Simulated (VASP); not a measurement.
# TlIn (R-3m) in VASP: notebook

TlIn is run at these levels: r2SCAN; tasks: single point.

Program: VASP 6.6.1. These are calculated values, not measurements. Logs are shortened: lines on timing, memory, paths and dates and some standing lists are left out, and cuts for length are marked.

### Step 1. The cell of the first run

The structure is trigonal, space group R-3m (No. 166). The conventional cell has a = 3.413 Å, b = 3.413 Å, c = 16.392 Å, α = 90.00°, β = 90.00°, γ = 120.00°. Within 4.4 Å of Tl (site symmetry -3m) lie 6 In at 3.37 Å and 6 Tl at 3.41 Å. In (site symmetry -3m) has 6 Tl at 3.37 Å and 6 In at 3.41 Å within 4.4 Å.

### Step 2. Single point, r2SCAN

Contents of POSCAR:

```
TlIn
1.0
    1.7063950000      0.9851880000      5.4639174800
   -1.7063950000      0.9851880000      5.4639174800
    0.0000000000     -1.9703760000      5.4639174800
Tl In
1 1
Direct
    0.5000000000      0.5000000000      0.5000000000
    0.0000000000      0.0000000000      0.0000000000
```

Contents of INCAR.step1:

```
PREC = Accurate ; ENCUT = 520
ISMEAR = -1 ; SIGMA = 0.1
LREAL = F ; LASPH = T
NELM = 80 ; NBANDS = 20
GGA = PE ; ALGO = Normal
EDIFF = 1E-4 ; LWAVE = T
LCHARG = F
```

Contents of INCAR.step2:

```
PREC = Accurate ; ENCUT = 520
EDIFF = 1E-6 ; ISMEAR = -1
SIGMA = 0.1 ; LREAL = F
LASPH = T ; NELM = 80
ALGO = Normal ; ISIF = 2
LWAVE = F ; LCHARG = F
METAGGA = R2SCAN ; LMIXTAU = T
NBANDS = 20 ; ISTART = 1
```

Contents of KPOINTS:

```
regular mesh
0
Gamma
  12 12 12
```

Potentials or basis: VASP PAW PBE potentials, release 64 (Tl_d, In_d).

Launch:

```console
> cat potpaw_PBE.64/Tl_d/POTCAR potpaw_PBE.64/In_d/POTCAR > POTCAR
> cp INCAR.step1 INCAR
> mpirun -np 1 vasp_std > vasp.out
> cp INCAR.step2 INCAR
> mpirun -np 1 vasp_std > vasp.out
```

OUTCAR:

```text
PREC = Accurate
   ENCUT = 520
   EDIFF = 1E-6
   ISMEAR = -1
   LREAL = F
   LASPH = T
   NELM = 80
   ISIF = 2
   METAGGA = R2SCAN
   ISTART = 1

 ion  position               nearest neighbor table
   1  0.500  0.500  0.500-   2 3.37   2 3.37   2 3.37   2 3.37   2 3.37   2 3.37
   2  0.000  0.000  0.000-   1 3.37   1 3.37   1 3.37   1 3.37   1 3.37   1 3.37

  LATTYP: Found a trigonal (rhomboedric) cell.
 ALAT       =     5.8083365536
 COS(alpha) =     0.8273820991

  Lattice vectors:

 A1 = (   1.7063950000,   0.9851880000,   5.4639174800)
 A2 = (  -1.7063950000,   0.9851880000,   5.4639174800)
 A3 = (   0.0000000000,  -1.9703760000,   5.4639174800)

Analysis of symmetry for initial positions (statically):
=====================================================================
 Subroutine PRICEL returns:
 Original cell was already a primitive cell.

 Routine SETGRP: Setting up the symmetry group for a
 trigonal (rhombohedral) supercell.

 Subroutine GETGRP returns: Found 12 space group operations
 (whereof 12 operations were pure point group operations)
 out of a pool of 12 trial point group operations.

The static configuration has the point symmetry D_3d.

Analysis of symmetry for dynamics (positions and initial velocities):
=====================================================================
 Subroutine PRICEL returns:
 Original cell was already a primitive cell.

 Routine SETGRP: Setting up the symmetry group for a
 trigonal (rhombohedral) supercell.

 Subroutine GETGRP returns: Found 12 space group operations
 (whereof 12 operations were pure point group operations)
 out of a pool of 12 trial point group operations.

The dynamic configuration has the point symmetry D_3d.

 Subroutine INISYM returns: Found 12 space group operations
 (whereof 12 operations are pure point group operations),
 and found     1 'primitive' translations

----------------------------------------------------------------------------------------

                                     Primitive cell

  volume of cell :      55.1130

  direct lattice vectors                    reciprocal lattice vectors
     1.706395000  0.985188000  5.463917480     0.293015392  0.169172449  0.061006290
    -1.706395000  0.985188000  5.463917480    -0.293015392  0.169172449  0.061006290
     0.000000000 -1.970376000  5.463917480     0.000000000 -0.338344898  0.061006290

  length of vectors
     5.808336554  5.808336554  5.808336751     0.343800967  0.343800967  0.343800869

  position of ions in fractional coordinates (direct lattice)
     0.500000000  0.500000000  0.500000000
     0.000000000  0.000000000  0.000000000

  ion indices of the primitive-cell ions
   primitive index   ion index
                 1           1
                 2           2

----------------------------------------------------------------------------------------

 KPOINTS: regular mesh

Automatic generation of k-mesh.
 Grid dimensions read from file:
 generate k-points for:   12   12   12

 Generating k-lattice:

  Cartesian coordinates                     Fractional coordinates (reciprocal lattice)
     0.024417949  0.014097704  0.005083857     0.083333333 -0.000000000  0.000000000
    -0.024417949  0.014097704  0.005083857    -0.000000000  0.083333333  0.000000000
     0.000000000 -0.028195408  0.005083857     0.000000000  0.000000000  0.083333333

  Length of vectors
     0.028650081  0.028650081  0.028650072

  Shift w.r.t. Gamma in fractional coordinates (k-lattice)
     0.000000000  0.000000000  0.000000000

 Subroutine IBZKPT returns following result:
 ===========================================

 Found    189 irreducible k-points:

 Following reciprocal coordinates:
            Coordinates               Weight
  0.000000  0.000000  0.000000      1.000000
  0.083333  0.000000  0.000000      6.000000
  0.166667  0.000000  0.000000      6.000000
  0.250000  0.000000  0.000000      6.000000
  0.333333  0.000000  0.000000      6.000000
  0.416667  0.000000  0.000000      6.000000
[... 16 lines left out ...]
  0.500000  0.166667  0.000000     12.000000
 -0.416667  0.166667 -0.000000     12.000000
 [... further k-points ...]
   k-points           NKPTS =    189   k-points in BZ     NKDIM =    189   number of bands    NBANDS=     20
   number of dos      NEDOS =    301   number of ions     NIONS =      2
   total plane-waves  NPLWV = 110592
   dimension x,y,z NGX =    48 NGY =   48 NGZ =   48
   dimension x,y,z NGXF=    96 NGYF=   96 NGZF=   96
   ions per type =               1   1
   NGX,Y,Z   is equivalent  to a cutoff of  13.74, 13.74, 13.74 a.u.
   NGXF,Y,Z  is equivalent  to a cutoff of  27.48, 27.48, 27.48 a.u.
 SYSTEM =  unknown system
   PREC   = accura    normal or accurate (medium, high low for compatibility)
   ISTART =      1    job   : 0-new  1-cont  2-samecut
   ICHARG =      0    charge: 1-file 2-atom 10-const
   ISPIN  =      1    spin polarized calculation?
   LNONCOLLINEAR =      F non collinear calculations
   LSORBIT =      F    spin-orbit coupling
   LASPH  =      T    aspherical Exc in radial PAW
   ENCUT  =  520.0 eV  38.22 Ry    6.18 a.u.  10.80 10.80 10.80*2*pi/ulx,y,z
   NELM   =     80;   NELMIN=  2; NELMDL=  0     # of ELM steps
   EDIFF  = 0.1E-05   stopping-criterion for ELM
   LREAL  =      F    real-space projection
[... 7 lines left out ...]
   TEBEG  =    0.0;   TEEND  =   0.0 temperature during run
   PSTRESS=    0.0 pullay stress
   NELECT =      26.0000    total number of electrons
   NUPDOWN=      -1.0000    fix difference up-down
   EMIN   =  10.00;   EMAX   =-10.00  energy-range for DOS
   EFERMI =   0.00;   METHOD = LEGACY
   ISMEAR =    -1;   SIGMA  =   0.10  broadening in eV -4-tet -1-fermi 0-gaus
   EFERMI_NEDOS =   21; number of points for ismear=-14 and -15
   IALGO  =     38    algorithm
   IMIX   =      4    mixing-type and parameters
     AMIX     =   0.40;   BMIX     =  1.00
     AMIX_MAG =   1.60;   BMIX_MAG =  1.00
  volume/ion in A,a.u.               =      27.56       185.96
  Fermi-wavevector in a.u.,A,eV,Ry     =   1.274426  2.408316 22.098057  1.624161
  Thomas-Fermi vector in A             =   2.407195
   LORBIT       =      0    0 simple, 1 ext, 2 COOP (PROOUT), +10 PAW based schemes
   METAGGA = R2SCAN    functional components
   LHFCALC =     F    Hartree Fock is set to
   AEXX    =    0.0000 exact exchange contribution
   IVDW    =     0    specifies the selected vdW correction
   LEPSILON=     F    determine dielectric tensor
   LRPA    =     F    only Hartree local field effects (RPA)
 non-spin polarized calculation
  energy-cutoff  :      520.00
  volume of cell :       55.11
 maximum number of plane-waves:      1508
 NGX is ok and might be reduce to    48
   NGX = 21   NGY = 21   NGZ = 21

 number of electron      26.0000001 magnetization

 Free energy of the ion-electron system (eV)
  ---------------------------------------------------
  ext. energy  EPLUGINS =         0.00000000
  ---------------------------------------------------
  free energy    TOTEN  =       -75.70380520 eV

  energy without entropy =      -75.67412279  energy(sigma->0) =      -75.68896400

 E-fermi :   6.9149     XC(G=0): -10.9193

 val. band max:        6.9143885217   @ k =   0.3333   0.2500   0.0833
 cond. band min:       6.9271441740   @ k =  -0.0833   0.3333   0.0833
 fundamental gap:      0.0127556522
 Fermi energy:         6.9148872742

 k-point     1 :       0.0000    0.0000    0.0000
  band No.  band energies     occupation
      1      -8.3065      2.00000
      2      -8.2249      2.00000
      3      -8.2249      2.00000
      4      -8.0970      2.00000
      5      -8.0970      2.00000
      6      -5.3761      2.00000
[... 12 lines left out ...]
     19      18.1739      0.00000
     20      18.8917      0.00000

 k-point     2 :       0.0833    0.0000    0.0000
  band No.  band energies     occupation
      1      -8.2955      2.00000
      2      -8.2281      2.00000
      3      -8.2079      2.00000
      4      -8.1075      2.00000
      5      -8.0988      2.00000
      6      -5.3513      2.00000
[... 12 lines left out ...]
     19      17.5946      0.00000
     20      18.8578      0.00000

 k-point     3 :       0.1667    0.0000    0.0000
  band No.  band energies     occupation
      1      -8.2815      2.00000
      2      -8.2218      2.00000
      3      -8.1615      2.00000
      4      -8.1360      2.00000
      5      -8.1037      2.00000
      6      -5.3254      2.00000
[... 12 lines left out ...]
     19      16.8466      0.00000
     20      18.9490      0.00000

 k-point     4 :       0.2500    0.0000    0.0000
  band No.  band energies     occupation
      1      -8.2961      2.00000
      2      -8.1820      2.00000
      3      -8.1730      2.00000
      4      -8.1129      2.00000
      5      -8.0946      2.00000
      6      -5.3685      2.00000
[... 12 lines left out ...]
     19      16.1903      0.00000
     20      18.2043      0.00000

 k-point     5 :       0.3333    0.0000    0.0000
  band No.  band energies     occupation
      1      -8.3203      2.00000
      2      -8.2124      2.00000
      3      -8.1314      2.00000
      4      -8.1186      2.00000
      5      -8.0301      2.00000
      6      -5.4287      2.00000
[... 12 lines left out ...]
     19      15.7220      0.00000
     20      17.0748      0.00000

 k-point     6 :       0.4167    0.0000    0.0000
  band No.  band energies     occupation
      1      -8.3394      2.00000
      2      -8.2395      2.00000
      3      -8.1236      2.00000
      4      -8.0952      2.00000
      5      -7.9813      2.00000
      6      -5.4752      2.00000
[... 12 lines left out ...]
     19      15.4290      0.00000
     20      16.5651      0.00000

 k-point     7 :       0.5000    0.0000    0.0000
  band No.  band energies     occupation
      1      -8.3465      2.00000
      2      -8.2493      2.00000
      3      -8.1255      2.00000
      4      -8.0820      2.00000
      5      -7.9632      2.00000
      6      -5.4925      2.00000
[... 12 lines left out ...]
     19      15.3290      0.00000
     20      16.4239      0.00000
[... 277 lines left out ...]
 k-point    20 :       0.2500    0.1667    0.0000
  band No.  band energies     occupation
      1      -8.2688      2.00000
      2      -8.2232      2.00000
      3      -8.1591      2.00000
      4      -8.1215      2.00000
      5      -8.1083      2.00000
      6      -5.3055      2.00000
[... 12 lines left out ...]
     19      17.4886      0.00000
     20      19.0272      0.00000

 k-point    21 :       0.3333    0.1667    0.0000
  band No.  band energies     occupation
      1      -8.2456      2.00000
      2      -8.2226      2.00000
      3      -8.1880      2.00000
      4      -8.1265      2.00000
      5      -8.0635      2.00000
      6      -5.2759      2.00000
[... 12 lines left out ...]
     19      18.7380      0.00000
     20      18.8194      0.00000

 k-point    22 :       0.4167    0.1667    0.0000
  band No.  band energies     occupation
      1      -8.2582      2.00000
      2      -8.2143      2.00000
      3      -8.1725      2.00000
      4      -8.1402      2.00000
      5      -8.0265      2.00000
      6      -5.3030      2.00000
[... 12 lines left out ...]
     19      18.8882      0.00000
     20      19.1404      0.00000

 k-point    23 :       0.5000    0.1667    0.0000
  band No.  band energies     occupation
      1      -8.2707      2.00000
      2      -8.2318      2.00000
      3      -8.1519      2.00000
      4      -8.1191      2.00000
      5      -8.0127      2.00000
      6      -5.3338      2.00000
[... 12 lines left out ...]
     19      18.7212      0.00000
     20      19.2062      0.00000

 k-point    24 :      -0.4167    0.1667   -0.0000
  band No.  band energies     occupation
      1      -8.2751      2.00000
      2      -8.2374      2.00000
      3      -8.1567      2.00000
      4      -8.0937      2.00000
      5      -8.0139      2.00000
      6      -5.3459      2.00000
[... 12 lines left out ...]
     19      18.4923      0.00000
     20      19.0839      0.00000

 [... further k-points ...]

------------------------ aborting loop because EDIFF is reached ----------------------------------------

  FORCE on cell =-STRESS in cart. coord.  units (eV):
  Direction    XX          YY          ZZ          XY          YZ          ZX
  --------------------------------------------------------------------------------------
  -------------------------------------------------------------------------------------
  Total        0.2739200      0.2739203      0.3720538     -0.0000000     -0.0000000      0.0000000
  in kB        7.9630661      7.9630724     10.8158903     -0.0000000     -0.0000000      0.0000000
  external PRESSURE =       8.9140096 kB  Pullay stress =       0.0000000 kB

 VOLUME and BASIS-vectors are now :
 -----------------------------------------------------------------------------
  energy-cutoff  :      520.00
  volume of cell :       55.11
      direct lattice vectors                 reciprocal lattice vectors
     1.706395000  0.985188000  5.463917480     0.293015392  0.169172449  0.061006290
    -1.706395000  0.985188000  5.463917480    -0.293015392  0.169172449  0.061006290
     0.000000000 -1.970376000  5.463917480     0.000000000 -0.338344898  0.061006290

 POSITION                                       TOTAL-FORCE (eV/Angst)
 -----------------------------------------------------------------------------------
      0.00000      0.00000      8.19588         0.000000      0.000000      0.000000
      0.00000      0.00000      0.00000        -0.000000     -0.000000     -0.000000
 -----------------------------------------------------------------------------------
    total drift:                                0.000000      0.000000     -0.000000

  FREE ENERGIE OF THE ION-ELECTRON SYSTEM (eV)
  ---------------------------------------------------
  free  energy   TOTEN  =       -75.7038052050 eV

  energy  without entropy=      -75.6741227862  energy(sigma->0) =      -75.68896400
```

It took 24 min on 1 thread of AMD EPYC 9R45 (Zen 5), shared host; peak memory 0.47 GiB.

Results:

| Quantity | Value |
| --- | --- |
| Free energy | -75.7038 eV |
| Pressure | 0.9 GPa |
| Band gap on the k mesh | zero (bands 13 and 14 overlap by 5.74 eV) |

Caveat: the PAW data sets were made with another functional, which shifts forces and pressure a little; spin-orbit coupling is left out, which moves the levels of the heavy elements.

(Continued in part 2 of 2.)
